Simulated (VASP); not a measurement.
# CuO (Tenorite) (Cc) in VASP: further runs

Aim: see how the results for CuO (Tenorite) move with the level of theory and the settings. Levels: PBE, PBEsol. Tasks: elastic constants, Wannier functions by SCDM, equation of state.

Everything below comes from runs of VASP 6.6.1. Logs are shortened: lines on timing, memory, paths and dates and some standing lists are left out, and cuts for length are marked.

## 1. Starting point

The structure is monoclinic, space group Cc (No. 9). The conventional cell has a = 4.689 Å, b = 3.427 Å, c = 5.132 Å, α = 90.00°, β = 99.65°, γ = 90.00°. Around Cu (site symmetry 1) lie 4 O at 1.91 to 2.02 Å. Around O (site symmetry 1) lie 4 Cu at 1.91 to 2.02 Å.

## 2. Elastic constants, PBE

File POSCAR:

```
CuO
1.0
    2.3446500000     -1.7134000000      0.0000000000
    2.3446500000      1.7134000000      0.0000000000
   -0.8605543552      0.0000000000      5.0594363927
Cu O
2 2
Direct
    0.4968000000      0.0032000000      0.5000000000
    0.0032000000      0.4968000000      0.0000000000
    0.4056000000      0.5714000000      0.7537000000
    0.5714000000      0.4056000000      0.2537000000
```

File INCAR.step1:

```
SYSTEM = CuO
PREC = Accurate
ENCUT = 600
EDIFF = 1E-8
ISMEAR = 0
SIGMA = 0.02
LREAL = .False.
LASPH = .True.
NELM = 100
ALGO = Fast
ISIF = 3
LWAVE = .False.
LCHARG = .False.
GGA = PE
IBRION = 2
NSW = 40
EDIFFG = -0.002
```

File INCAR.step2:

```
SYSTEM = CuO
PREC = Accurate
ENCUT = 600
EDIFF = 1E-8
ISMEAR = 0
SIGMA = 0.02
LREAL = .False.
LASPH = .True.
NELM = 100
ALGO = Fast
ISIF = 3
LWAVE = .False.
LCHARG = .False.
GGA = PE
IBRION = 6
NFREE = 2
POTIM = 0.015
NSW = 1
```

File KPOINTS:

```
Automatic mesh
0
Gamma
  5 5 3
  0 0 0
```

Potentials or basis: VASP PAW PBE potentials, release 64 (Cu, O).

Launch:

```console
cat potpaw_PBE.64/Cu/POTCAR potpaw_PBE.64/O/POTCAR > POTCAR
cp INCAR.step1 INCAR
mpirun -np 1 vasp_std > vasp.out
cp CONTCAR POSCAR
cp INCAR.step2 INCAR
mpirun -np 1 vasp_std > vasp.out
```

OUTCAR:

```text
SYSTEM = CuO
   PREC = Accurate
   ENCUT = 600
   EDIFF = 1E-8
   ISMEAR = 0
   LREAL = .False.
   LASPH = .True.
   NELM = 100
   ISIF = 3
   GGA = PE
   IBRION = 6
   NFREE = 2
   POTIM = 0.015
   NSW = 1

 ion  position               nearest neighbor table
   1  0.494  0.994  0.502-   4 1.96   3 1.96   4 1.96   3 1.96
   2  0.994  0.494  0.002-   3 1.96   4 1.96   3 1.96   4 1.96
   3  0.489  0.500  0.752-   2 1.96   1 1.96   2 1.96   1 1.96
   4  0.500  0.489  0.252-   1 1.96   2 1.96   1 1.96   2 1.96

  LATTYP: Found a base centered monoclinic cell.
 ALAT       =     4.2495082140
 B/A-ratio  =     0.9548080890
 C/A-ratio  =     1.2191957244
 COS(beta)  =    -0.0176686343

  Lattice vectors:

 A1 = (   2.1195709889,  -2.0287324085,   0.1483200532)
 A2 = (   2.1195709889,   2.0287324085,   0.1483200532)
 A3 = (  -0.4529234691,   0.0000000000,   5.1611469035)

Analysis of symmetry for initial positions (statically):
=====================================================================
 Subroutine PRICEL returns:
 Original cell was already a primitive cell.

 Routine SETGRP: Setting up the symmetry group for a
 base centered monoclinic supercell.

 Subroutine GETGRP returns: Found  2 space group operations
 (whereof  1 operations were pure point group operations)
 out of a pool of  4 trial point group operations.

The static configuration has the point symmetry C_1 .
 The point group associated with its full space group is C_1h.

Analysis of symmetry for dynamics (positions and initial velocities):
=====================================================================
 Subroutine PRICEL returns:
 Original cell was already a primitive cell.

 Routine SETGRP: Setting up the symmetry group for a
 base centered monoclinic supercell.

 Subroutine GETGRP returns: Found  2 space group operations
 (whereof  1 operations were pure point group operations)
 out of a pool of  4 trial point group operations.

The dynamic configuration has the point symmetry C_1 .
 The point group associated with its full space group is C_1h.

 Subroutine INISYM returns: Found  2 space group operations
 (whereof  1 operations are pure point group operations),
 and found     1 'primitive' translations

----------------------------------------------------------------------------------------

                                     Primitive cell

  volume of cell :      44.6589

  direct lattice vectors                    reciprocal lattice vectors
     2.119570989 -2.028732408  0.148320053     0.234457021 -0.246459315  0.020575095
     2.119570989  2.028732408  0.148320053     0.234457021  0.246459315  0.020575095
    -0.452923469  0.000000000  5.161146903    -0.013475562  0.000000000  0.192572818

  length of vectors
     2.937743216  2.937743216  5.180982245     0.340786771  0.340786771  0.193043728

  position of ions in fractional coordinates (direct lattice)
     0.494307993  0.994227423  0.501835502
     0.994227423  0.494307993  0.001835502
     0.488787849  0.499676734  0.751864498
     0.499676734  0.488787849  0.251864498

  ion indices of the primitive-cell ions
   primitive index   ion index
[... 121 lines left out ...]
  ext. energy  EPLUGINS =         0.00000000
  ---------------------------------------------------
  free energy    TOTEN  =       -19.73534439 eV

  energy without entropy =      -19.73414316  energy(sigma->0) =      -19.73474377

------------------------ aborting loop because EDIFF is reached ----------------------------------------

  FORCE on cell =-STRESS in cart. coord.  units (eV):
  Direction    XX          YY          ZZ          XY          YZ          ZX
  --------------------------------------------------------------------------------------
  -------------------------------------------------------------------------------------
  Total       -0.0035565      0.2003695      0.0109301      0.0000000      0.0000000      0.0046193
  in kB       -0.1275920      7.1884373      0.3921264      0.0000000      0.0000000      0.1657219
  external PRESSURE =       2.4843239 kB  Pullay stress =       0.0000000 kB
[... 95 lines left out ...]
  FREE ENERGIE OF THE ION-ELECTRON SYSTEM (eV)
  ---------------------------------------------------
  free  energy   TOTEN  =       -19.7305003885 eV

  energy  without entropy=      -19.7293553348  energy(sigma->0) =      -19.72992786

[... ionic steps 4 to 22 ...]

--------------------------------------- Ionic step       23  -------------------------------------------

 number of electron      34.0000003 magnetization

------------------------ aborting loop because EDIFF is reached ----------------------------------------
[... 71 lines left out ...]
--------------------------------------- Ionic step       25  -------------------------------------------

 number of electron      34.0000003 magnetization

 Free energy of the ion-electron system (eV)
  ---------------------------------------------------
  ext. energy  EPLUGINS =         0.00000000
  ---------------------------------------------------
  free energy    TOTEN  =       -19.73386183 eV

  energy without entropy =      -19.73275200  energy(sigma->0) =      -19.73330691

 E-fermi :   4.8774     XC(G=0): -11.2800

 val. band max:        4.8716809704   @ k =  -0.2000  -0.4000  -0.3333
 cond. band min:       4.8830850105   @ k =  -0.2000   0.4000  -0.3333
 fundamental gap:      0.0114040401
 Fermi energy:         4.8773783157

 k-point     1 :       0.0000    0.0000    0.0000
  band No.  band energies     occupation
      1     -14.9293      2.00000
      2     -13.6635      2.00000
      3      -3.2403      2.00000
      4      -0.6172      2.00000
      5      -0.4955      2.00000
      6       1.1112      2.00000
[... 565 lines left out ...]
     20       9.9731      0.00000
     21      15.1854      0.00000

 [... further k-points ...]

------------------------ aborting loop because EDIFF is reached ----------------------------------------

  FORCE on cell =-STRESS in cart. coord.  units (eV):
  Direction    XX          YY          ZZ          XY          YZ          ZX
  --------------------------------------------------------------------------------------
  -------------------------------------------------------------------------------------
  Total        0.0001873      0.2043056      0.0177473      0.0695509      0.0302435      0.0055345
  in kB        0.0067209      7.3296476      0.6367019      2.4952007      1.0850135      0.1985560
  external PRESSURE =       2.6576901 kB  Pullay stress =       0.0000000 kB
[... 19 lines left out ...]
  FREE ENERGIE OF THE ION-ELECTRON SYSTEM (eV)
  ---------------------------------------------------
  free  energy   TOTEN  =       -19.7338618288 eV

  energy  without entropy=      -19.7327519967  energy(sigma->0) =      -19.73330691

 INTERNAL STRAIN TENSORS FROM STRAINED CELLS
 ============================================

 INTERNAL STRAIN TENSOR FOR ION    1 for displacements in x,y,z  (eV/Angst):
          X           Y           Z          XY          YZ          ZX
  --------------------------------------------------------------------------------
  x     0.02721     0.02617     0.00311     0.00138    -0.00464    -0.00575
  y    -0.00083     0.00296    -0.00139     0.02241    -0.00077    -0.00471
  z    -0.00856    -0.00455    -0.01126    -0.00782     0.00061     0.00291

 INTERNAL STRAIN TENSORS FROM DISPLACED ATOMS
 ============================================

 INTERNAL STRAIN TENSOR FOR ION    1 for displacements in x,y,z  (eV/Angst):
          X           Y           Z          XY          YZ          ZX
  --------------------------------------------------------------------------------
  x     0.00276    -0.00088    -0.03993     0.00843    -0.00411    -0.01360
  y    -0.25649    -0.25397    -0.24815     0.03687    -0.00462    -0.00580
  z    -0.19403    -0.18246    -0.19752     0.00535     0.00231     0.00140

 INTERNAL STRAIN TENSOR FOR ION    4 for displacements in x,y,z  (eV/Angst):
          X           Y           Z          XY          YZ          ZX
  --------------------------------------------------------------------------------
  x     0.08680     0.08425     0.08492    -0.96971     5.49274     0.00377
  y    -0.62765     0.39400     1.50776    -0.00102     0.00291     5.19627
  z     0.00170     0.00260    -0.00440     4.64011     2.01530     0.00125

 Eigenvectors and eigenvalues of the dynamical matrix
 ----------------------------------------------------

   1 f  =   15.414384 THz    96.851432 2PiTHz  514.168510 cm-1    63.748742 meV
             X         Y         Z           dx          dy          dz
      2.927763  1.014203  2.810826     0.000281    0.000510   -0.000283
      3.154225 -1.014203  0.230253    -0.000281    0.000510    0.000283
      1.754584  0.022091  4.027092     0.142620   -0.000756   -0.692574
      1.981046 -0.022091  1.446519    -0.142620   -0.000756    0.692574
[... 71 lines left out ...]
  12 f/i=    0.010482 THz     0.065861 2PiTHz    0.349644 cm-1     0.043350 meV
             X         Y         Z           dx          dy          dz
      2.927763  1.014203  2.810826     0.000319    0.631949   -0.000020
      3.154225 -1.014203  0.230253    -0.000319    0.631949    0.000020
      1.754584  0.022091  4.027092     0.000793    0.317238    0.000282
      1.981046 -0.022091  1.446519    -0.000793    0.317238   -0.000282

--------------------------------------------------------------------------------------------------------

 ELASTIC MODULI CONTR FROM IONIC RELAXATION (kBar)
 Direction    XX          YY          ZZ          XY          YZ          ZX
 --------------------------------------------------------------------------------
 XX          -6.1987      2.9143     12.8669     -0.0000      0.0000     46.2993
 YY           2.9143     -2.7971     -9.0044      0.0000      0.0000    -29.0990
 ZZ          12.8669     -9.0044    -32.8326      0.0000      0.0000   -111.2901
 XY          -0.0000      0.0000      0.0000   -103.6583    -17.6765      0.0000
 YZ           0.0000      0.0000      0.0000    -17.6765   -530.5941      0.0000
 ZX          46.2993    -29.0990   -111.2901      0.0000      0.0000   -383.4880
 --------------------------------------------------------------------------------

 TOTAL ELASTIC MODULI (kBar)
 Direction    XX          YY          ZZ          XY          YZ          ZX
 --------------------------------------------------------------------------------
 XX        1531.3736   1297.4710   1254.0007     -0.0000      0.0000    -47.5629
 YY        1297.4710   1373.7111   1189.1321      0.0000      0.0000    -36.6457
 ZZ        1254.0007   1189.1321   3278.6211      0.0000      0.0000   -214.9957
 XY          -0.0000      0.0000      0.0000    675.8901     22.0171      0.0000
 YZ           0.0000      0.0000      0.0000     22.0171    -11.5642      0.0000
 ZX         -47.5629    -36.6457   -214.9957      0.0000      0.0000    174.1569
 --------------------------------------------------------------------------------
```

It took 9.4 min on 1 thread of Intel Xeon 6975P-C (Granite Rapids), shared host; peak memory 0.23 GiB.

Results:

```
Relaxed volume                                          : 11.16 Å³/atom
Relaxed cell                                            : a = 2.938 Å, b = 2.938 Å, c = 5.181 Å, α = 90.73°, β = 90.73°, γ = 87.35°
Space group after relaxing (to 0.05 Å)                  : C2/c (No. 15)
Voigt bulk modulus                                      : 152 GPa
Highest phonon frequency at Γ, LO-TO splitting left out : 514 cm⁻¹
```

Step by step:
| step | energy change (eV) | largest force (eV/Å) | pressure (GPa) | volume (Å³) |
| --- | --- | --- | --- | --- |
| 1 | 0.0000 | 0.7709 | 6.24 | 40.65 |
| 2 | -0.0629 | 0.3128 | -3.55 | 43.02 |
| 3 | -0.0710 | 0.2974 | -1.33 | 42.37 |
| 4 | -0.0856 | 0.2065 | 0.41 | 42.10 |
| 5 | -0.0885 | 0.2031 | 1.63 | 41.93 |
| 6 | -0.1012 | 0.1787 | 1.27 | 42.24 |
| 7 | -0.1354 | 0.1148 | 0.18 | 43.16 |
| 8 | -0.1637 | 0.1532 | -1.76 | 44.93 |
| 9 | -0.1730 | 0.1579 | -1.67 | 45.03 |
| 10 | -0.1894 | 0.1765 | -1.46 | 45.24 |
| 11 | -0.1969 | 0.2317 | -1.31 | 45.55 |
| 12 | -0.1973 | 0.2125 | -1.28 | 45.45 |
| 13 | -0.2159 | 0.1411 | -0.69 | 45.14 |
| 14 | -0.2374 | 0.0980 | 1.31 | 44.28 |
| 15 | -0.2405 | 0.0936 | -0.30 | 44.66 |
| 16 | -0.2405 | 0.0931 | -0.22 | 44.64 |
| 17 | -0.2413 | 0.0721 | -0.09 | 44.60 |
| 18 | -0.2418 | 0.0617 | 0.14 | 44.53 |
| 19 | -0.2425 | 0.0407 | 0.09 | 44.55 |
| 20 | -0.2433 | 0.0477 | -0.04 | 44.60 |
| 21 | -0.2439 | 0.0424 | 0.01 | 44.61 |
| 22 | -0.2449 | 0.0307 | 0.08 | 44.62 |
| 23 | -0.2442 | 0.0448 | 0.19 | 44.65 |
| 24 | -0.2450 | 0.0293 | 0.15 | 44.63 |
| 25 | -0.2451 | 0.0287 | 0.12 | 44.63 |
| 26 | -0.2452 | 0.0175 | -0.13 | 44.71 |
| 27 | -0.2452 | 0.0172 | -0.18 | 44.71 |
| 28 | -0.2452 | 0.0071 | -0.07 | 44.68 |
| 29 | -0.2452 | 0.0065 | -0.05 | 44.67 |
| 30 | -0.2452 | 0.0025 | 0.04 | 44.65 |
| 31 | -0.2452 | 0.0014 | 0.02 | 44.66 |
| 32 | -0.2452 | 0.0016 | 0.01 | 44.66 |

Final structure:
```yaml
crystal:
  lattice:
    - [2.11957, -2.02873, 0.14832]
    - [2.11957, 2.02873, 0.14832]
    - [-0.45292, 0.00000, 5.16115]
  atoms:
    - { symbol: Cu, position: [0.49431, 0.99423, 0.50184] }
    - { symbol: Cu, position: [0.99423, 0.49431, 0.00184] }
    - { symbol: O, position: [0.48879, 0.49968, 0.75186] }
    - { symbol: O, position: [0.49968, 0.48879, 0.25186] }
```

Phonon frequencies in cm⁻¹ (negative: imaginary):
| q point | frequencies |
| --- | --- |
| (0.000, 0.000, 0.000) | 0 0 0 169 171 278 284 293 460 467 501 514 |

Elastic tensor in Voigt notation (GPa, in the Cartesian axes of the cell as first typed):
```
153 130 125   0  -5   0
130 137 119   0  -4   0
125 119 328   0 -21   0
  0   0   0  -1   0   2
 -5  -4 -21   0  17   0
  0   0   0   2   0  68
```

Clamped-ion elastic tensor (GPa):
```
154 129 124   0  -9   0
129 138 120   0  -1   0
124 120 331   0 -10   0
  0   0   0  52   0   4
 -9  -1 -10   0  56   0
  0   0   0   4   0  78
```

Caveat: the k mesh is coarse (spacing up to 0.46 Å⁻¹), so the values aren't converged; the elastic tensor has a negative eigenvalue, so either the cell is unstable as it stands or the mesh is too thin; the run has no spin polarisation.

[end of part 1 of 2]
